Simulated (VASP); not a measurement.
# CdAu (P-6m2) in VASP: notebook, part 2 of 2

VASP 6.6.1. The steps go on from the part before.

## (4) Single point, PBEsol

This run uses another cell than the first one, of 18.48 Å³/atom.

Contents of INCAR:

```
ALGO = Fast
EDIFF = 1E-6
ENCUT = 520
GGA = PS
ISIF = 2
ISMEAR = 0
LASPH = True
LCHARG = False
LREAL = False
LWAVE = False
NBANDS = 18
NELM = 60
PREC = Accurate
SIGMA = 0.15
```

Contents of KPOINTS:

```
k-points
0
Gamma
  18 18 10
```

Contents of POSCAR:

```
CdAu
1.0
    3.1298000000      0.0000000000      0.0000000000
   -1.5649000000      2.7104863088      0.0000000000
    0.0000000000      0.0000000000      4.3561000000
Cd Au
1 1
Direct
    0.0000000000      0.0000000000      0.0000000000
    0.3333333333      0.6666666667      0.5000000000
```

Potentials or basis: VASP PAW PBE potentials, release 64 (Cd, Au).

Launch:

```bash
cat potpaw_PBE.64/Cd/POTCAR potpaw_PBE.64/Au/POTCAR > POTCAR
mpirun -np 1 vasp_std > vasp.out
```

OUTCAR:

```text
EDIFF = 1E-6
   ENCUT = 520
   GGA = PS
   ISIF = 2
   ISMEAR = 0
   LASPH = True
   LREAL = False
   NELM = 60
   PREC = Accurate

 ion  position               nearest neighbor table
   1  0.000  0.000  0.000-   2 2.83   2 2.83   2 2.83   2 2.83   2 2.83   2 2.83
   2  0.333  0.667  0.500-   1 2.83   1 2.83   1 2.83   1 2.83   1 2.83   1 2.83

  LATTYP: Found a hexagonal cell.
 ALAT       =     3.1298000000
 C/A-ratio  =     1.3918141734

  Lattice vectors:

 A1 = (   3.1298000000,   0.0000000000,   0.0000000000)
 A2 = (  -1.5649000000,   2.7104863088,   0.0000000000)
 A3 = (   0.0000000000,   0.0000000000,   4.3561000000)

Analysis of symmetry for initial positions (statically):
=====================================================================
 Subroutine PRICEL returns:
 Original cell was already a primitive cell.

 Routine SETGRP: Setting up the symmetry group for a
 hexagonal supercell.

 Subroutine GETGRP returns: Found 12 space group operations
 (whereof 12 operations were pure point group operations)
 out of a pool of 24 trial point group operations.

The static configuration has the point symmetry D_3h.

[... 160 lines left out ...]
  energy without entropy =       -5.32388974  energy(sigma->0) =       -5.32706932

 E-fermi :   5.9398     XC(G=0): -12.2220

 val. band max:        5.9365578689   @ k =   0.4444   0.0000   0.1000
 cond. band min:       5.9537876182   @ k =   0.0556   0.0556   0.0000
 fundamental gap:      0.0172297493
 Fermi energy:         5.9398203476

 k-point     1 :       0.0000    0.0000    0.0000
  band No.  band energies     occupation
      1      -3.6741      2.00000
      2      -3.4695      2.00000
      3      -2.9677      2.00000
      4      -2.9677      2.00000
      5      -2.6038      2.00000
      6      -2.6038      2.00000
[... 481 lines left out ...]
      5      -2.3383      2.00000
      6       0.1984      2.00000
[... 10 lines left out ...]
     17      16.2489      0.00000
     18      19.4022      0.00000

 [... further k-points ...]

------------------------ aborting loop because EDIFF is reached ----------------------------------------

  FORCE on cell =-STRESS in cart. coord.  units (eV):
  Direction    XX          YY          ZZ          XY          YZ          ZX
  --------------------------------------------------------------------------------------
  -------------------------------------------------------------------------------------
  Total        0.0188771      0.0188771      0.9579377      0.0000000      0.0000000      0.0000000
  in kB        0.8184342      0.8184342     41.5323219      0.0000000      0.0000000      0.0000000
  external PRESSURE =      14.3897301 kB  Pullay stress =       0.0000000 kB

 VOLUME and BASIS-vectors are now :
 -----------------------------------------------------------------------------
  energy-cutoff  :      520.00
  volume of cell :       36.95
      direct lattice vectors                 reciprocal lattice vectors
     3.129800000  0.000000000  0.000000000     0.319509234  0.184468742  0.000000000
    -1.564900000  2.710486309  0.000000000     0.000000000  0.368937484  0.000000000
     0.000000000  0.000000000  4.356100000     0.000000000  0.000000000  0.229563141

 POSITION                                       TOTAL-FORCE (eV/Angst)
 -----------------------------------------------------------------------------------
      0.00000      0.00000      0.00000         0.000000      0.000000      0.000000
     -0.00000      1.80699      2.17805        -0.000000     -0.000000      0.000000
 -----------------------------------------------------------------------------------
    total drift:                               -0.000000      0.000000     -0.000000

  FREE ENERGIE OF THE ION-ELECTRON SYSTEM (eV)
  ---------------------------------------------------
  free  energy   TOTEN  =        -5.3302489110 eV

  energy  without entropy=       -5.3238897355  energy(sigma->0) =       -5.32706932
```

OSZICAR:

```text
N       E                     dE             d eps       ncg     rms          rms(c)
DAV:   1     0.152121519538E+03    0.15212E+03   -0.12414E+04  8240   0.125E+03
DAV:   2    -0.253279013068E+01   -0.15465E+03   -0.14833E+03  8294   0.310E+02
DAV:   3    -0.577129487117E+01   -0.32385E+01   -0.32291E+01  9418   0.507E+01
DAV:   4    -0.578124016492E+01   -0.99453E-02   -0.99442E-02  8970   0.256E+00
DAV:   5    -0.578131386112E+01   -0.73696E-04   -0.73696E-04  8924   0.241E-01    0.879E+00
RMM:   6    -0.537326951027E+01    0.40804E+00   -0.84977E-01  8008   0.725E+00    0.567E+00
RMM:   7    -0.533599837070E+01    0.37271E-01   -0.56872E-02  8219   0.192E+00    0.299E+00
RMM:   8    -0.533046854959E+01    0.55298E-02   -0.83872E-03  8561   0.976E-01    0.193E-01
RMM:   9    -0.533026003342E+01    0.20852E-03   -0.85604E-04  8758   0.264E-01    0.103E-01
RMM:  10    -0.533024742608E+01    0.12607E-04   -0.14119E-04  8949   0.921E-02    0.315E-02
RMM:  11    -0.533024870286E+01   -0.12768E-05   -0.20805E-05  9088   0.366E-02    0.110E-02
RMM:  12    -0.533024891102E+01   -0.20816E-06   -0.45294E-06  7693   0.174E-02
   1 F= -.53302489E+01 E0= -.53270693E+01  d E =-.635918E-02
```

Run time: 32 s. Hardware: 1 thread of Intel Xeon 6975P-C (Granite Rapids), shared host; peak memory 0.26 GiB.

Results:

| Property | Result |
| --- | --- |
| Free energy | -5.3302 eV |
| Pressure | 1.4 GPa |
| Band gap on the k mesh | zero (an odd number of electrons rules out a gap without spin polarisation) |

Levels at points of the mesh, in eV from the Fermi level:
```tsv
k point	band 9	band 10	band 11	band 12	band 13	band 14	band 15	band 16
(0.00, 0.00, 0.00)	-4.39	-3.49	-3.49	-0.57	3.18	12.91	13.09	13.09
(0.50, 0.00, 0.00)	-3.51	-2.68	-2.50	-0.67	5.90	5.94	6.74	7.35
(0.00, 0.00, 0.50)	-4.20	-4.20	-3.54	-3.54	11.79	13.07	13.16	13.66
(0.50, 0.00, 0.50)	-3.65	-2.67	-1.48	-0.56	1.40	2.30	10.29	10.60
```

Caveat: the PAW data sets were made with another functional, which shifts forces and pressure a little; spin-orbit coupling is left out, which moves the levels of the heavy elements.

## (5) Overview

| cell | further INCAR settings | gap on the mesh (eV) | pressure (GPa) |
| --- | --- | --- | --- |
| a = 3.079, b = 3.079, c = 4.479 Å, angles 90.0, 90.0, 120.0°, 2 atoms | ALGO = Fast; EDIFF = 1e-06; NBANDS = 18 | none | 0.7 |
| a = 2.928, b = 2.928, c = 4.970 Å, angles 90.0, 90.0, 120.0°, 2 atoms | ALGO = Fast; EDIFF = 1e-07; NBANDS = 18 | none | -1.3 |
| a = 3.130, b = 3.130, c = 4.356 Å, angles 90.0, 90.0, 120.0°, 2 atoms | ALGO = Fast; EDIFF = 1e-06; NBANDS = 18 | none | 1.4 |

Alike in all rows: task single point; level PBEsol; potentials or basis VASP PAW PBE potentials, release 64 (Cd, Au); no spin polarisation; k mesh 18 × 18 × 10; cutoff (eV) 520; smearing gaussian 0.15 eV.

Caveats: the PAW data sets were made with another functional, which shifts forces and pressure a little; spin-orbit coupling is left out, which moves the levels of the heavy elements.

Total energies depend on the potentials used, so only differences within one code and one set of settings carry meaning.
